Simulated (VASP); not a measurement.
# MnSe (F-43m) in VASP: single point with PBEsol

Aim: the single point of MnSe with PBEsol.

All numbers are computed with VASP 6.6.1; they aren't measurements. Logs are shortened: lines on timing, memory, paths and dates and some standing lists are left out, and cuts for length are marked.

## (1) The crystal as given

The structure is cubic, space group F-43m (No. 216). Conventional cell: a = 5.820 Å, b = 5.820 Å, c = 5.820 Å, α = 90.00°, β = 90.00°, γ = 90.00°. Around Mn (site symmetry -43m) lie 4 Se at 2.52 Å. Se (site symmetry -43m) is surrounded by 4 Mn at 2.52 Å.

## (2) Single point, PBEsol, collinear spin, typed start

File INCAR:

```
PREC     = Accurate       # precision mode
ENCUT    = 520            # plane-wave cutoff, eV
EDIFF    = 1E-6           # SCF threshold, eV
ISMEAR   = 0              # smearing method
SIGMA    = 0.1            # smearing width, eV
LREAL    = F              # projectors in reciprocal space
LASPH    = T              # aspherical terms in the spheres
NELM     = 150            # most SCF steps
ALGO     = Normal         # electronic algorithm
ISIF     = 2              # what is computed and relaxed
LWAVE    = F              # write WAVECAR
LCHARG   = F              # write CHGCAR
ISPIN    = 2              # spin polarisation
MAGMOM   = 4 0            # initial moments
LORBIT   = 11             # projections on sites
LMAXMIX  = 4              # l up to which the mixer works
GGA      = PS             # functional
NBANDS   = 20             # bands
```

File KPOINTS:

```
regular mesh
0
Gamma
  6 6 6
```

File POSCAR:

```
MnSe
1.0
    0.0000000000      2.9100000000      2.9100000000
    2.9100000000      0.0000000000      2.9100000000
    2.9100000000      2.9100000000      0.0000000000
Mn Se
1 1
Direct
    0.0000000000      0.0000000000      0.0000000000
    0.7500000000      0.7500000000      0.7500000000
```

Potentials or basis: VASP PAW PBE potentials, release 64 (Mn_pv, Se).

The run is started by

```bash
cat potpaw_PBE.64/Mn_pv/POTCAR potpaw_PBE.64/Se/POTCAR > POTCAR
mpirun -np 1 vasp_std > vasp.out
```

OUTCAR:

```text
PREC = Accurate
   ENCUT = 520
   EDIFF = 1E-6
   ISMEAR = 0
   LREAL = F
   LASPH = T
   NELM = 150
   ISIF = 2
   ISPIN = 2
   LORBIT = 11
   GGA = PS

 ion  position               nearest neighbor table
   1  0.000  0.000  0.000-   2 2.52   2 2.52   2 2.52   2 2.52
   2  0.750  0.750  0.750-   1 2.52   1 2.52   1 2.52   1 2.52

  LATTYP: Found a face centered cubic cell.
 ALAT       =     5.8200000000

  Lattice vectors:

 A1 = (   0.0000000000,   2.9100000000,   2.9100000000)
 A2 = (   2.9100000000,   0.0000000000,   2.9100000000)
 A3 = (   2.9100000000,   2.9100000000,   0.0000000000)

Analysis of symmetry for initial positions (statically):
=====================================================================
 Subroutine PRICEL returns:
 Original cell was already a primitive cell.

 Routine SETGRP: Setting up the symmetry group for a
 face centered cubic supercell.

 Subroutine GETGRP returns: Found 24 space group operations
 (whereof 24 operations were pure point group operations)
 out of a pool of 48 trial point group operations.

The static configuration has the point symmetry T_d .

Analysis of symmetry for dynamics (positions and initial velocities):
=====================================================================
 Subroutine PRICEL returns:
 Original cell was already a primitive cell.

 Routine SETGRP: Setting up the symmetry group for a
 face centered cubic supercell.

 Subroutine GETGRP returns: Found 24 space group operations
 (whereof 24 operations were pure point group operations)
 out of a pool of 48 trial point group operations.

The dynamic configuration has the point symmetry T_d .

Analysis of structural, dynamic, and magnetic symmetry:
=====================================================================
 Subroutine PRICEL returns:
 Original cell was already a primitive cell.

 Routine SETGRP: Setting up the symmetry group for a
 face centered cubic supercell.

 Subroutine GETGRP returns: Found 24 space group operations
 (whereof 24 operations were pure point group operations)
 out of a pool of 48 trial point group operations.

The overall configuration has the point symmetry T_d .

 Subroutine INISYM returns: Found 24 space group operations
 (whereof 24 operations are pure point group operations),
 and found     1 'primitive' translations

----------------------------------------------------------------------------------------

                                     Primitive cell
[... 105 lines left out ...]
  Thomas-Fermi vector in A             =   2.327549
   LORBIT       =     11    0 simple, 1 ext, 2 COOP (PROOUT), +10 PAW based schemes
   GGA     = PS    functional components
   LHFCALC =     F    Hartree Fock is set to
   AEXX    =    0.0000 exact exchange contribution
   IVDW    =     0    specifies the selected vdW correction
   LEPSILON=     F    determine dielectric tensor
   LRPA    =     F    only Hartree local field effects (RPA)
 spin polarized calculation
 Gauss-broadening in eV      SIGMA  =   0.10
  energy-cutoff  :      520.00
  volume of cell :       49.28
 maximum number of plane-waves:      1363
 NGX is ok and might be reduce to    32
   NGX = 15   NGY = 15   NGZ = 15

 number of electron      19.0000013 magnetization       4.8359406

 Free energy of the ion-electron system (eV)
  ---------------------------------------------------
  ext. energy  EPLUGINS =         0.00000000
  ---------------------------------------------------
  free energy    TOTEN  =       -13.88084571 eV

  energy without entropy =      -13.87415368  energy(sigma->0) =      -13.87749969

 E-fermi :   3.6698     XC(G=0):  -9.3263

 val. band max:        3.6298051096   @ k =  -0.3333   0.5000   0.1667
 cond. band min:       3.7218456504   @ k =   0.5000   0.3333   0.0000
 fundamental gap:      0.0920405408
 Fermi energy:         3.6697770868

 spin component 1

 k-point     1 :       0.0000    0.0000    0.0000
  band No.  band energies     occupation
      1     -46.9635      1.00000
      2     -46.9635      1.00000
      3     -46.9635      1.00000
      4     -10.2918      1.00000
      5      -0.9698      1.00000
      6      -0.9698      1.00000
[... 344 lines left out ...]
      6      -0.8400      1.00000
[... 12 lines left out ...]
     19      16.5522      0.00000
     20      16.7800      0.00000
 Fermi energy:         3.6697770868

 spin component 2

 k-point     1 :       0.0000    0.0000    0.0000
  band No.  band energies     occupation
      1     -42.5008      1.00000
      2     -42.5008      1.00000
      3     -42.5008      1.00000
      4     -10.0390      1.00000
      5       0.7122      1.00000
      6       0.7122      1.00000
[... 357 lines left out ...]
     19      17.1111      0.00000
     20      17.4451      0.00000

------------------------ aborting loop because EDIFF is reached ----------------------------------------

  FORCE on cell =-STRESS in cart. coord.  units (eV):
  Direction    XX          YY          ZZ          XY          YZ          ZX
  --------------------------------------------------------------------------------------
  -------------------------------------------------------------------------------------
  Total       -0.1381446     -0.1381446     -0.1381446     -0.0000000     -0.0000000      0.0000000
  in kB       -4.4909236     -4.4909236     -4.4909236     -0.0000000     -0.0000000      0.0000000
  external PRESSURE =      -4.4909236 kB  Pullay stress =       0.0000000 kB

 VOLUME and BASIS-vectors are now :
 -----------------------------------------------------------------------------
  energy-cutoff  :      520.00
  volume of cell :       49.28
      direct lattice vectors                 reciprocal lattice vectors
     0.000000000  2.910000000  2.910000000    -0.171821306  0.171821306  0.171821306
     2.910000000  0.000000000  2.910000000     0.171821306 -0.171821306  0.171821306
     2.910000000  2.910000000  0.000000000     0.171821306  0.171821306 -0.171821306

 POSITION                                       TOTAL-FORCE (eV/Angst)
 -----------------------------------------------------------------------------------
      0.00000      0.00000      0.00000         0.000000      0.000000      0.000000
      4.36500      4.36500      4.36500        -0.000000     -0.000000     -0.000000
 -----------------------------------------------------------------------------------
    total drift:                                0.000000      0.000000     -0.000000

  FREE ENERGIE OF THE ION-ELECTRON SYSTEM (eV)
  ---------------------------------------------------
  free  energy   TOTEN  =       -13.8808457128 eV

  energy  without entropy=      -13.8741536768  energy(sigma->0) =      -13.87749969

 total charge

# of ion       s       p       d       tot
------------------------------------------
    1        0.270   6.208   4.910  11.387
    2        1.435   2.438   0.032   3.906
--------------------------------------------------
tot          1.705   8.646   4.942  15.293

 magnetization (x)

# of ion       s       p       d       tot
------------------------------------------
    1        0.053   0.066   4.153   4.272
    2        0.010   0.045   0.021   0.075
--------------------------------------------------
tot          0.063   0.110   4.174   4.347
```

OSZICAR:

```text
N       E                     dE             d eps       ncg     rms          rms(c)
DAV:   1     0.140529745932E+03    0.14053E+03   -0.10108E+04  1312   0.905E+02
DAV:   2    -0.761791285859E+01   -0.14815E+03   -0.13943E+03  1316   0.261E+02
DAV:   3    -0.148177025908E+02   -0.71998E+01   -0.71167E+01  1488   0.627E+01
DAV:   4    -0.149004834843E+02   -0.82781E-01   -0.82754E-01  1452   0.692E+00
DAV:   5    -0.149016858778E+02   -0.12024E-02   -0.12024E-02  1436   0.857E-01    0.940E+00
DAV:   6    -0.139992759190E+02    0.90241E+00   -0.65399E+00  1424   0.289E+01    0.988E+00
DAV:   7    -0.138879124797E+02    0.11136E+00   -0.81232E-01  1404   0.120E+01    0.519E+00
DAV:   8    -0.138869375715E+02    0.97491E-03   -0.32600E-02  1444   0.135E+00    0.271E+00
DAV:   9    -0.138789129225E+02    0.80246E-02   -0.17806E-02  1352   0.119E+00    0.421E-01
DAV:  10    -0.138806008842E+02   -0.16880E-02   -0.46320E-03  1348   0.588E-01    0.203E-01
DAV:  11    -0.138807579271E+02   -0.15704E-03   -0.51307E-04  1408   0.161E-01    0.109E-01
DAV:  12    -0.138808280579E+02   -0.70131E-04   -0.13352E-04  1396   0.106E-01    0.592E-02
DAV:  13    -0.138808350534E+02   -0.69955E-05   -0.14100E-05  1392   0.460E-02    0.350E-02
DAV:  14    -0.138808445959E+02   -0.95425E-05   -0.87457E-06  1344   0.236E-02    0.691E-03
DAV:  15    -0.138808457208E+02   -0.11248E-05   -0.12800E-06  1392   0.827E-03    0.250E-03
DAV:  16    -0.138808457128E+02    0.79890E-08   -0.10121E-07   788   0.291E-03
   1 F= -.13880846E+02 E0= -.13877500E+02  d E =-.669204E-02  mag=     4.8363
```

stdout:

```text
POSCAR found type information on POSCAR MnSe
 POSCAR found :  2 types and       2 ions
 scaLAPACK will be used
 -----------------------------------------------------------------------------
|                                                                             |
|                                                                             |
|     You enforced a specific xc type in the INCAR file but a different       |
|     I HOPE YOU KNOW WHAT YOU ARE DOING!                                     |
|                                                                             |
 -----------------------------------------------------------------------------

 LDA part: xc-table for (Slater+PW92), standard interpolation
 POSCAR, INCAR and KPOINTS ok, starting setup
 FFT: planning ... GRIDC
 FFT: planning ... GRID_SOFT
 FFT: planning ... GRID
 WAVECAR not read
 entering main loop
```

Run time: 19 s. Hardware: 1 thread of Intel Xeon Platinum 8488C (Sapphire Rapids), shared host; peak memory 0.21 GiB.

Results:

* Free energy: -13.8808 eV
* Pressure: -0.4 GPa
* Band gap on the k mesh: none (metal or under the smearing width)
* Net moment: 4.84 μB per cell
* Site moments: Mn +4.27; Se +0.07 μB
* Valence electrons inside the program's atomic spheres: Mn 11.39; Se 3.91

Caveat: the PAW data sets were made with another functional, which shifts forces and pressure a little; a cell with one magnetic atom can't hold antiferromagnetic order, which such compounds often take; semilocal functionals often make such compounds metallic where correlation or magnetic order opens a gap, which also shifts bond lengths.
